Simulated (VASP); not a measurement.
# Si (P6_3/mmc) in VASP: single point with r2SCAN

Aim: the single point of Si with r2SCAN.

All numbers are computed with VASP 6.6.1; they aren't measurements. Logs are shortened: lines on timing, memory, paths and dates and some standing lists are left out, and cuts for length are marked.

## 1. The cell of the first run

It takes space group P6_3/mmc (No. 194, hexagonal). Conventional cell: a = 3.831 Å, b = 3.831 Å, c = 6.333 Å, α = 90.00°, β = 90.00°, γ = 120.00°. Si (site symmetry 3m) has 4 Si at 2.35 to 2.37 Å within 3.1 Å.

## 2. Single point, r2SCAN

The input, POSCAR:

```
Si
1.0
    3.8313174605      0.0000000000      0.0000000000
   -1.9156587303      3.3180182508      0.0000000000
    0.0000000000      0.0000000000      6.3326220002
Si
4
Direct
    0.3333333333      0.6666666667      0.0630095000
    0.6666666667      0.3333333333      0.5630095000
    0.3333333333      0.6666666667      0.4369905000
    0.6666666667      0.3333333333      0.9369905000
```

The input, INCAR.step1:

```
PREC = Accurate
ENCUT = 520
ISMEAR = 0
SIGMA = 0.05
LREAL = False
LASPH = True
NELM = 100
NBANDS = 16
GGA = PE
ALGO = Normal
EDIFF = 1E-4
LWAVE = True
LCHARG = False
```

The input, INCAR.step2:

```
PREC = Accurate
ENCUT = 520
EDIFF = 1E-6
ISMEAR = 0
SIGMA = 0.05
LREAL = False
LASPH = True
NELM = 100
ALGO = Normal
ISIF = 2
LWAVE = False
LCHARG = False
METAGGA = R2SCAN
LMIXTAU = True
NBANDS = 16
ISTART = 1
```

The input, KPOINTS:

```
regular mesh
0
Gamma
  12 12 6
```

Potentials or basis: VASP PAW PBE potentials, release 64 (Si).

Run with:

```sh
$ cat potpaw_PBE.64/Si/POTCAR > POTCAR
$ cp INCAR.step1 INCAR
$ mpirun -np 1 vasp_std > vasp.out
$ cp INCAR.step2 INCAR
$ mpirun -np 1 vasp_std > vasp.out
```

OUTCAR:

```text
PREC = Accurate
   ENCUT = 520
   EDIFF = 1E-6
   ISMEAR = 0
   LREAL = False
   LASPH = True
   NELM = 100
   ISIF = 2
   METAGGA = R2SCAN
   ISTART = 1

 ion  position               nearest neighbor table
   1  0.333  0.667  0.063-   4 2.35   4 2.35   4 2.35   3 2.37
   2  0.667  0.333  0.563-   3 2.35   3 2.35   3 2.35   4 2.37
   3  0.333  0.667  0.437-   2 2.35   2 2.35   2 2.35   1 2.37
   4  0.667  0.333  0.937-   1 2.35   1 2.35   1 2.35   2 2.37

  LATTYP: Found a hexagonal cell.
 ALAT       =     3.8313174605
 C/A-ratio  =     1.6528575524

  Lattice vectors:

 A1 = (   3.8313174605,   0.0000000000,   0.0000000000)
 A2 = (  -1.9156587303,   3.3180182508,   0.0000000000)
 A3 = (   0.0000000000,   0.0000000000,   6.3326220002)

Analysis of symmetry for initial positions (statically):
=====================================================================
 Subroutine PRICEL returns:
 Original cell was already a primitive cell.

 Routine SETGRP: Setting up the symmetry group for a
 hexagonal supercell.

 Subroutine GETGRP returns: Found 24 space group operations
 (whereof 12 operations were pure point group operations)
 out of a pool of 24 trial point group operations.

The static configuration has the point symmetry D_3d.
 The point group associated with its full space group is D_6h.

Analysis of symmetry for dynamics (positions and initial velocities):
=====================================================================
 Subroutine PRICEL returns:
 Original cell was already a primitive cell.

 Routine SETGRP: Setting up the symmetry group for a
 hexagonal supercell.

 Subroutine GETGRP returns: Found 24 space group operations
 (whereof 12 operations were pure point group operations)
 out of a pool of 24 trial point group operations.

The dynamic configuration has the point symmetry D_3d.
 The point group associated with its full space group is D_6h.

 Subroutine INISYM returns: Found 24 space group operations
 (whereof 12 operations are pure point group operations),
 and found     1 'primitive' translations

----------------------------------------------------------------------------------------

                                     Primitive cell

  volume of cell :      80.5027

  direct lattice vectors                    reciprocal lattice vectors
     3.831317461  0.000000000  0.000000000     0.261006823  0.150692360  0.000000000
    -1.915658730  3.318018251  0.000000000     0.000000000  0.301384720  0.000000000
     0.000000000  0.000000000  6.332622000     0.000000000  0.000000000  0.157912473

  length of vectors
     3.831317461  3.831317461  6.332622000     0.301384720  0.301384720  0.157912473

  position of ions in fractional coordinates (direct lattice)
     0.333333333  0.666666667  0.063009500
     0.666666667  0.333333333  0.563009500
     0.333333333  0.666666667  0.436990500
     0.666666667  0.333333333  0.936990500

  ion indices of the primitive-cell ions
   primitive index   ion index
                 1           1
                 2           2
                 3           3
                 4           4

----------------------------------------------------------------------------------------

 KPOINTS: regular mesh

Automatic generation of k-mesh.
 Grid dimensions read from file:
 generate k-points for:   12   12    6

 Generating k-lattice:

  Cartesian coordinates                     Fractional coordinates (reciprocal lattice)
     0.021750569  0.012557697  0.000000000     0.083333333  0.000000000  0.000000000
     0.000000000  0.025115393  0.000000000     0.000000000  0.083333333  0.000000000
     0.000000000  0.000000000  0.026318745     0.000000000  0.000000000  0.166666667

  Length of vectors
     0.025115393  0.025115393  0.026318745

  Shift w.r.t. Gamma in fractional coordinates (k-lattice)
     0.000000000  0.000000000  0.000000000

 Subroutine IBZKPT returns following result:
 ===========================================

 Found     76 irreducible k-points:

 Following reciprocal coordinates:
            Coordinates               Weight
  0.000000  0.000000  0.000000      1.000000
  0.083333  0.000000  0.000000      6.000000
  0.166667  0.000000  0.000000      6.000000
  0.250000  0.000000  0.000000      6.000000
  0.333333  0.000000  0.000000      6.000000
  0.416667  0.000000  0.000000      6.000000
[... 16 lines left out ...]
  0.250000  0.000000  0.166667     12.000000
  0.333333  0.000000  0.166667     12.000000
 [... further k-points ...]
   k-points           NKPTS =     76   k-points in BZ     NKDIM =     76   number of bands    NBANDS=     16
   number of dos      NEDOS =    301   number of ions     NIONS =      4
   total plane-waves  NPLWV =  37632
   dimension x,y,z NGX =    28 NGY =   28 NGZ =   48
   dimension x,y,z NGXF=    56 NGYF=   56 NGZF=   96
   ions per type =               4
   NGX,Y,Z   is equivalent  to a cutoff of  12.15, 12.15, 12.60 a.u.
   NGXF,Y,Z  is equivalent  to a cutoff of  24.30, 24.30, 25.20 a.u.
 SYSTEM =  unknown system
   PREC   = accura    normal or accurate (medium, high low for compatibility)
   ISTART =      1    job   : 0-new  1-cont  2-samecut
   ICHARG =      0    charge: 1-file 2-atom 10-const
   ISPIN  =      1    spin polarized calculation?
   LNONCOLLINEAR =      F non collinear calculations
   LSORBIT =      F    spin-orbit coupling
   LASPH  =      T    aspherical Exc in radial PAW
   ENCUT  =  520.0 eV  38.22 Ry    6.18 a.u.   7.12  7.12 11.77*2*pi/ulx,y,z
   NELM   =    100;   NELMIN=  2; NELMDL=  0     # of ELM steps
   EDIFF  = 0.1E-05   stopping-criterion for ELM
   LREAL  =      F    real-space projection
   EDIFFG = 0.1E-04   stopping-criterion for IOM
   NSW    =      0    number of steps for IOM
   IBRION =     -1    ionic relax: 0-MD 1-quasi-New 2-CG
   NFREE  =      0    steps in history (QN), initial steepest desc. (CG)
   ISIF   =      2    stress and relaxation
   ISYM   =      2    0-nonsym 1-usesym 2-fastsym
   POTIM  = 0.5000    time-step for ionic-motion
   TEBEG  =    0.0;   TEEND  =   0.0 temperature during run
   PSTRESS=    0.0 pullay stress
   NELECT =      16.0000    total number of electrons
   NUPDOWN=      -1.0000    fix difference up-down
   EMIN   =  10.00;   EMAX   =-10.00  energy-range for DOS
   EFERMI =   0.00;   METHOD = LEGACY
   ISMEAR =     0;   SIGMA  =   0.05  broadening in eV -4-tet -1-fermi 0-gaus
   EFERMI_NEDOS =   21; number of points for ismear=-14 and -15
   IALGO  =     38    algorithm
   IMIX   =      4    mixing-type and parameters
     AMIX     =   0.40;   BMIX     =  1.00
     AMIX_MAG =   1.60;   BMIX_MAG =  1.00
  volume/ion in A,a.u.               =      20.13       135.81
  Fermi-wavevector in a.u.,A,eV,Ry     =   0.955384  1.805414 12.418837  0.912759
  Thomas-Fermi vector in A             =   2.084217
   LORBIT       =      0    0 simple, 1 ext, 2 COOP (PROOUT), +10 PAW based schemes
   METAGGA = R2SCAN    functional components
   LHFCALC =     F    Hartree Fock is set to
   AEXX    =    0.0000 exact exchange contribution
   IVDW    =     0    specifies the selected vdW correction
   LEPSILON=     F    determine dielectric tensor
   LRPA    =     F    only Hartree local field effects (RPA)
 non-spin polarized calculation
 Gauss-broadening in eV      SIGMA  =   0.05
  energy-cutoff  :      520.00
  volume of cell :       80.50
 maximum number of plane-waves:      2208
   NGX = 15   NGY = 15   NGZ = 23

 number of electron      15.9999999 magnetization

 Free energy of the ion-electron system (eV)
  ---------------------------------------------------
  ext. energy  EPLUGINS =         0.00000000
  ---------------------------------------------------
  free energy    TOTEN  =       -35.04864248 eV

  energy without entropy =      -35.04864248  energy(sigma->0) =      -35.04864248

 E-fermi :   6.2192     XC(G=0):  -9.8303

 val. band max:        5.9541853575   @ k =   0.0000   0.0000   0.0000
 cond. band min:       6.5692276969   @ k =   0.5000   0.0000   0.0000
 fundamental gap:      0.6150423394
 Fermi energy:         6.2192470097

 k-point     1 :       0.0000    0.0000    0.0000
  band No.  band energies     occupation
      1      -6.8181      2.00000
      2      -4.4158      2.00000
      3      -1.5737      2.00000
      4       4.3431      2.00000
      5       4.3431      2.00000
      6       5.5826      2.00000
[... 8 lines left out ...]
     15      10.4072      0.00000
     16      12.2268      0.00000

 k-point     2 :       0.0833    0.0000    0.0000
  band No.  band energies     occupation
      1      -6.7330      2.00000
      2      -4.3286      2.00000
      3      -1.5283      2.00000
      4       3.6552      2.00000
      5       4.1655      2.00000
      6       5.3301      2.00000
[... 8 lines left out ...]
     15      10.8177      0.00000
     16      11.7253      0.00000

 k-point     3 :       0.1667    0.0000    0.0000
  band No.  band energies     occupation
      1      -6.4798      2.00000
      2      -4.0688      2.00000
      3      -1.4211      2.00000
      4       2.4302      2.00000
      5       3.7702      2.00000
      6       4.0651      2.00000
[... 8 lines left out ...]
     15      11.6114      0.00000
     16      11.9668      0.00000

 k-point     4 :       0.2500    0.0000    0.0000
  band No.  band energies     occupation
      1      -6.0665      2.00000
      2      -3.6430      2.00000
      3      -1.3830      2.00000
      4       1.3495      2.00000
      5       2.6943      2.00000
      6       3.3523      2.00000
[... 8 lines left out ...]
     15      12.3831      0.00000
     16      12.8385      0.00000
[... 324 lines left out ...]
 k-point    22 :       0.1667    0.0000    0.1667
  band No.  band energies     occupation
      1      -6.3856      2.00000
      2      -4.4156      2.00000
      3      -0.9162      2.00000
      4       2.5305      2.00000
      5       3.6338      2.00000
      6       3.8466      2.00000
[... 8 lines left out ...]
     15      11.4593      0.00000
     16      12.1707      0.00000

 k-point    23 :       0.2500    0.0000    0.1667
  band No.  band energies     occupation
      1      -5.9730      2.00000
      2      -4.0029      2.00000
      3      -0.9250      2.00000
      4       1.5069      2.00000
      5       2.3468      2.00000
      6       3.4299      2.00000
[... 8 lines left out ...]
     15      12.4486      0.00000
     16      12.6858      0.00000

 k-point    24 :       0.3333    0.0000    0.1667
  band No.  band energies     occupation
      1      -5.4223      2.00000
      2      -3.4631      2.00000
      3      -1.3623      2.00000
      4       1.0457      2.00000
      5       1.1673      2.00000
      6       3.0926      2.00000
[... 8 lines left out ...]
     15      13.5502      0.00000
     16      13.6815      0.00000

 [... further k-points ...]
[... 5 lines left out ...]
  --------------------------------------------------------------------------------------
  -------------------------------------------------------------------------------------
  Total       -0.0660134     -0.0660134      0.0528499      0.0000000     -0.0000000      0.0000000
  in kB       -1.3138095     -1.3138095      1.0518272      0.0000000     -0.0000000      0.0000000
  external PRESSURE =      -0.5252640 kB  Pullay stress =       0.0000000 kB

 VOLUME and BASIS-vectors are now :
 -----------------------------------------------------------------------------
  energy-cutoff  :      520.00
  volume of cell :       80.50
      direct lattice vectors                 reciprocal lattice vectors
     3.831317461  0.000000000  0.000000000     0.261006823  0.150692360  0.000000000
    -1.915658730  3.318018251  0.000000000     0.000000000  0.301384720  0.000000000
     0.000000000  0.000000000  6.332622000     0.000000000  0.000000000  0.157912473

 POSITION                                       TOTAL-FORCE (eV/Angst)
 -----------------------------------------------------------------------------------
     -0.00000      2.21201      0.39902         0.000000     -0.000000     -0.002669
      1.91566      1.10601      3.56533        -0.000000      0.000000     -0.002669
     -0.00000      2.21201      2.76730         0.000000     -0.000000      0.002669
      1.91566      1.10601      5.93361        -0.000000      0.000000      0.002669
 -----------------------------------------------------------------------------------
    total drift:                                0.000000     -0.000000      0.000000

  FREE ENERGIE OF THE ION-ELECTRON SYSTEM (eV)
  ---------------------------------------------------
  free  energy   TOTEN  =       -35.0486424798 eV

  energy  without entropy=      -35.0486424798  energy(sigma->0) =      -35.04864248
```

Wall time 2.7 min (1 thread of Intel Xeon Platinum 8375C at 2.90GHz (Ice Lake), shared host); peak memory 0.23 GiB.

Results:

```yaml
Free_energy: -35.0486 eV
Pressure: -0.1 GPa
Band_gap_on_the_k_mesh: 0.61 eV, indirect (least direct gap 1.37 eV)
```

Forces on the atoms (eV/Å):
```
Si   0.000  0.000 -0.003
Si   0.000  0.000 -0.003
Si   0.000  0.000  0.003
Si   0.000  0.000  0.003
```

Caveat: the PAW data sets were made with another functional, which shifts forces and pressure a little. r2SCAN opens gaps a little over a GGA but as a rule still falls short of measured ones.
